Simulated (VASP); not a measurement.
# LiPb (Pm-3m) in VASP: notebook, part 2 of 2

VASP 6.6.1. The steps go on from the part before.

## 4. Single point, r2SCAN

This run uses another cell than the first one, of 23.51 Å³/atom.

Contents of POSCAR:

```
LiPb
1.0
    3.6095156800      0.0000000000      0.0000000000
    0.0000000000      3.6095156800      0.0000000000
    0.0000000000      0.0000000000      3.6095156800
Li Pb
1 1
Direct
    0.5000000000      0.5000000000      0.5000000000
    0.0000000000      0.0000000000      0.0000000000
```

Contents of INCAR.step1:

```
SYSTEM = LiPb
PREC = Accurate
ENCUT = 520
ISMEAR = -1
SIGMA = 0.1
LREAL = .False.
LASPH = .True.
NELM = 100
NBANDS = 16
GGA = PE
ALGO = Normal
EDIFF = 1E-4
LWAVE = .True.
LCHARG = .False.
```

Contents of INCAR.step2:

```
SYSTEM = LiPb
PREC = Accurate
ENCUT = 520
EDIFF = 1E-7
ISMEAR = -1
SIGMA = 0.1
LREAL = .False.
LASPH = .True.
NELM = 100
ALGO = Normal
ISIF = 2
LWAVE = .False.
LCHARG = .True.
METAGGA = R2SCAN
LMIXTAU = .True.
LELF = .True.
LVHAR = .True.
NBANDS = 16
ISTART = 1
```

Contents of KPOINTS:

```
Automatic mesh
0
Gamma
  10 10 10
  0 0 0
```

Potentials or basis: VASP PAW PBE potentials, release 64 (Li_sv, Pb_d).

The run is started by

```bash
> cat potpaw_PBE.64/Li_sv/POTCAR potpaw_PBE.64/Pb_d/POTCAR > POTCAR
> cp INCAR.step1 INCAR
> mpirun -np 1 vasp_std > vasp.out
> cp INCAR.step2 INCAR
> mpirun -np 1 vasp_std > vasp.out
```

OUTCAR:

```text
SYSTEM = LiPb
   PREC = Accurate
   ENCUT = 520
   EDIFF = 1E-7
   ISMEAR = -1
   LREAL = .False.
   LASPH = .True.
   NELM = 100
   ISIF = 2
   METAGGA = R2SCAN
   ISTART = 1

 ion  position               nearest neighbor table
   1  0.500  0.500  0.500-   2 3.13   2 3.13   2 3.13   2 3.13   2 3.13   2 3.13   2 3.13   2 3.13

   2  0.000  0.000  0.000-   1 3.13   1 3.13   1 3.13   1 3.13   1 3.13   1 3.13   1 3.13   1 3.13

  LATTYP: Found a simple cubic cell.
 ALAT       =     3.6095156800

  Lattice vectors:

 A1 = (   3.6095156800,   0.0000000000,   0.0000000000)
 A2 = (   0.0000000000,   3.6095156800,   0.0000000000)
 A3 = (   0.0000000000,   0.0000000000,   3.6095156800)

Analysis of symmetry for initial positions (statically):
=====================================================================
 Subroutine PRICEL returns:
 Original cell was already a primitive cell.

 Routine SETGRP: Setting up the symmetry group for a
 simple cubic supercell.

 Subroutine GETGRP returns: Found 48 space group operations
 (whereof 48 operations were pure point group operations)
 out of a pool of 48 trial point group operations.

The static configuration has the point symmetry O_h .

Analysis of symmetry for dynamics (positions and initial velocities):
=====================================================================
 Subroutine PRICEL returns:
 Original cell was already a primitive cell.

 Routine SETGRP: Setting up the symmetry group for a
 simple cubic supercell.

 Subroutine GETGRP returns: Found 48 space group operations
 (whereof 48 operations were pure point group operations)
 out of a pool of 48 trial point group operations.

The dynamic configuration has the point symmetry O_h .

 Subroutine INISYM returns: Found 48 space group operations
 (whereof 48 operations are pure point group operations),
 and found     1 'primitive' translations

----------------------------------------------------------------------------------------

                                     Primitive cell

  volume of cell :      47.0269

  direct lattice vectors                    reciprocal lattice vectors
     3.609515680  0.000000000  0.000000000     0.277045479  0.000000000  0.000000000
     0.000000000  3.609515680  0.000000000     0.000000000  0.277045479  0.000000000
     0.000000000  0.000000000  3.609515680     0.000000000  0.000000000  0.277045479

  length of vectors
     3.609515680  3.609515680  3.609515680     0.277045479  0.277045479  0.277045479

  position of ions in fractional coordinates (direct lattice)
     0.500000000  0.500000000  0.500000000
     0.000000000  0.000000000  0.000000000

  ion indices of the primitive-cell ions
   primitive index   ion index
                 1           1
                 2           2

----------------------------------------------------------------------------------------

 KPOINTS: Automatic mesh

Automatic generation of k-mesh.
 Grid dimensions read from file:
 generate k-points for:   10   10   10

 Generating k-lattice:

  Cartesian coordinates                     Fractional coordinates (reciprocal lattice)
     0.027704548  0.000000000  0.000000000     0.100000000  0.000000000  0.000000000
     0.000000000  0.027704548  0.000000000     0.000000000  0.100000000  0.000000000
     0.000000000  0.000000000  0.027704548     0.000000000  0.000000000  0.100000000

  Length of vectors
     0.027704548  0.027704548  0.027704548

  Shift w.r.t. Gamma in fractional coordinates (k-lattice)
     0.000000000  0.000000000  0.000000000

 Subroutine IBZKPT returns following result:
 ===========================================

 Found     56 irreducible k-points:

 Following reciprocal coordinates:
            Coordinates               Weight
  0.000000  0.000000  0.000000      1.000000
  0.100000  0.000000  0.000000      6.000000
  0.200000  0.000000  0.000000      6.000000
  0.300000  0.000000  0.000000      6.000000
  0.400000  0.000000  0.000000      6.000000
  0.500000  0.000000  0.000000      3.000000
[... 16 lines left out ...]
  0.200000  0.100000  0.100000     24.000000
  0.300000  0.100000  0.100000     24.000000
 [... further k-points ...]
   k-points           NKPTS =     56   k-points in BZ     NKDIM =     56   number of bands    NBANDS=     16
   number of dos      NEDOS =    301   number of ions     NIONS =      2
   total plane-waves  NPLWV =  21952
   dimension x,y,z NGX =    28 NGY =   28 NGZ =   28
   dimension x,y,z NGXF=    56 NGYF=   56 NGZF=   56
   ions per type =               1   1
   NGX,Y,Z   is equivalent  to a cutoff of  12.90, 12.90, 12.90 a.u.
   NGXF,Y,Z  is equivalent  to a cutoff of  25.79, 25.79, 25.79 a.u.
 SYSTEM =  LiPb
   PREC   = accura    normal or accurate (medium, high low for compatibility)
   ISTART =      1    job   : 0-new  1-cont  2-samecut
   ICHARG =      0    charge: 1-file 2-atom 10-const
   ISPIN  =      1    spin polarized calculation?
   LNONCOLLINEAR =      F non collinear calculations
   LSORBIT =      F    spin-orbit coupling
   LASPH  =      T    aspherical Exc in radial PAW
   ENCUT  =  520.0 eV  38.22 Ry    6.18 a.u.   6.71  6.71  6.71*2*pi/ulx,y,z
   NELM   =    100;   NELMIN=  2; NELMDL=  0     # of ELM steps
   EDIFF  = 0.1E-06   stopping-criterion for ELM
   LREAL  =      F    real-space projection
   EDIFFG = 0.1E-05   stopping-criterion for IOM
   NSW    =      0    number of steps for IOM
   IBRION =     -1    ionic relax: 0-MD 1-quasi-New 2-CG
   NFREE  =      0    steps in history (QN), initial steepest desc. (CG)
   ISIF   =      2    stress and relaxation
   ISYM   =      2    0-nonsym 1-usesym 2-fastsym
   POTIM  = 0.5000    time-step for ionic-motion
   TEBEG  =    0.0;   TEEND  =   0.0 temperature during run
   PSTRESS=    0.0 pullay stress
   NELECT =      17.0000    total number of electrons
   NUPDOWN=      -1.0000    fix difference up-down
   EMIN   =  10.00;   EMAX   =-10.00  energy-range for DOS
   EFERMI =   0.00;   METHOD = LEGACY
   ISMEAR =    -1;   SIGMA  =   0.10  broadening in eV -4-tet -1-fermi 0-gaus
   EFERMI_NEDOS =   21; number of points for ismear=-14 and -15
   IALGO  =     38    algorithm
   IMIX   =      4    mixing-type and parameters
     AMIX     =   0.40;   BMIX     =  1.00
     AMIX_MAG =   1.60;   BMIX_MAG =  1.00
  volume/ion in A,a.u.               =      23.51       158.68
  Fermi-wavevector in a.u.,A,eV,Ry     =   1.166207  2.203811 18.504442  1.360038
  Thomas-Fermi vector in A             =   2.302723
   LORBIT       =      0    0 simple, 1 ext, 2 COOP (PROOUT), +10 PAW based schemes
   METAGGA = R2SCAN    functional components
   LHFCALC =     F    Hartree Fock is set to
   AEXX    =    0.0000 exact exchange contribution
   IVDW    =     0    specifies the selected vdW correction
   LEPSILON=     F    determine dielectric tensor
   LRPA    =     F    only Hartree local field effects (RPA)
 non-spin polarized calculation
  energy-cutoff  :      520.00
  volume of cell :       47.03
 maximum number of plane-waves:      1328
 NGX is ok and might be reduce to    28
   NGX = 13   NGY = 13   NGZ = 13

 number of electron      16.9999995 magnetization

 Free energy of the ion-electron system (eV)
  ---------------------------------------------------
  ext. energy  EPLUGINS =         0.00000000
  ---------------------------------------------------
  free energy    TOTEN  =       -59.32735126 eV

  energy without entropy =      -59.30799685  energy(sigma->0) =      -59.31767405

 E-fermi :   4.9556     XC(G=0):  -9.9122

 val. band max:        4.9440397676   @ k =   0.2000   0.2000   0.0000
 cond. band min:       5.0320537471   @ k =   0.2000   0.2000   0.1000
 fundamental gap:      0.0880139794
 Fermi energy:         4.9556379532

 k-point     1 :       0.0000    0.0000    0.0000
  band No.  band energies     occupation
      1     -43.5703      2.00000
      2     -12.4419      2.00000
      3     -12.4419      2.00000
      4     -12.2214      2.00000
      5     -12.2214      2.00000
      6     -12.2214      2.00000
[... 8 lines left out ...]
     15      18.3194      0.00000
     16      18.3194      0.00000
[... 419 lines left out ...]
 k-point    24 :       0.3000    0.1000    0.1000
  band No.  band energies     occupation
      1     -43.5694      2.00000
      2     -12.4037      2.00000
      3     -12.2967      2.00000
      4     -12.2754      2.00000
      5     -12.2751      2.00000
      6     -12.2307      2.00000
[... 8 lines left out ...]
     15      16.2881      0.00000
     16      18.0681      0.00000

 [... further k-points ...]

------------------------ aborting loop because EDIFF is reached ----------------------------------------

  FORCE on cell =-STRESS in cart. coord.  units (eV):
  Direction    XX          YY          ZZ          XY          YZ          ZX
  --------------------------------------------------------------------------------------
  -------------------------------------------------------------------------------------
  Total       -0.6162948     -0.6162948     -0.6162948     -0.0000000     -0.0000000      0.0000000
  in kB      -20.9967619    -20.9967619    -20.9967619     -0.0000000     -0.0000000      0.0000000
  external PRESSURE =     -20.9967619 kB  Pullay stress =       0.0000000 kB

 VOLUME and BASIS-vectors are now :
 -----------------------------------------------------------------------------
  energy-cutoff  :      520.00
  volume of cell :       47.03
      direct lattice vectors                 reciprocal lattice vectors
     3.609515680  0.000000000  0.000000000     0.277045479  0.000000000  0.000000000
     0.000000000  3.609515680  0.000000000     0.000000000  0.277045479  0.000000000
     0.000000000  0.000000000  3.609515680     0.000000000  0.000000000  0.277045479

 POSITION                                       TOTAL-FORCE (eV/Angst)
 -----------------------------------------------------------------------------------
      1.80476      1.80476      1.80476         0.000000      0.000000      0.000000
      0.00000      0.00000      0.00000         0.000000      0.000000      0.000000
 -----------------------------------------------------------------------------------
    total drift:                               -0.000000      0.000000      0.000000

  FREE ENERGIE OF THE ION-ELECTRON SYSTEM (eV)
  ---------------------------------------------------
  free  energy   TOTEN  =       -59.3273512576 eV

  energy  without entropy=      -59.3079968482  energy(sigma->0) =      -59.31767405
```

Wall time 2.4 min (1 thread of Intel Xeon 6975P-C (Granite Rapids), shared host); peak memory 0.18 GiB.

What came out:

- Free energy: -59.3274 eV
- Band gap on the k mesh: zero (an odd number of electrons rules out a gap without spin polarisation)

Caveat: the cutoff is under 1.25 times the usual one of these potentials, so pressure, stress and relaxed cells hold a basis-set (Pulay) error; the PAW data sets were made with another functional, which shifts forces and pressure a little; spin-orbit coupling is left out, which moves the levels of the heavy elements.

## 5. The runs side by side

| cell | gap on the mesh (eV) |
| --- | --- |
| a = 3.564 Å, 2 atoms | none |
| a = 3.587 Å, 2 atoms | none |
| a = 3.610 Å, 2 atoms | none |

Alike in all rows: task single point; level r2SCAN; potentials or basis VASP PAW PBE potentials, release 64 (Li_sv, Pb_d); no spin polarisation; k mesh 10 × 10 × 10; cutoff (eV) 520; smearing fermi-dirac 0.1 eV.

Caveats: the cutoff is under 1.25 times the usual one of these potentials, so pressure, stress and relaxed cells hold a basis-set (Pulay) error; the PAW data sets were made with another functional, which shifts forces and pressure a little; spin-orbit coupling is left out, which moves the levels of the heavy elements.

Absolute energies hang on the potentials; compare differences alone.

The gap in the log of VASP goes by the Fermi energy; the results here count the filled bands.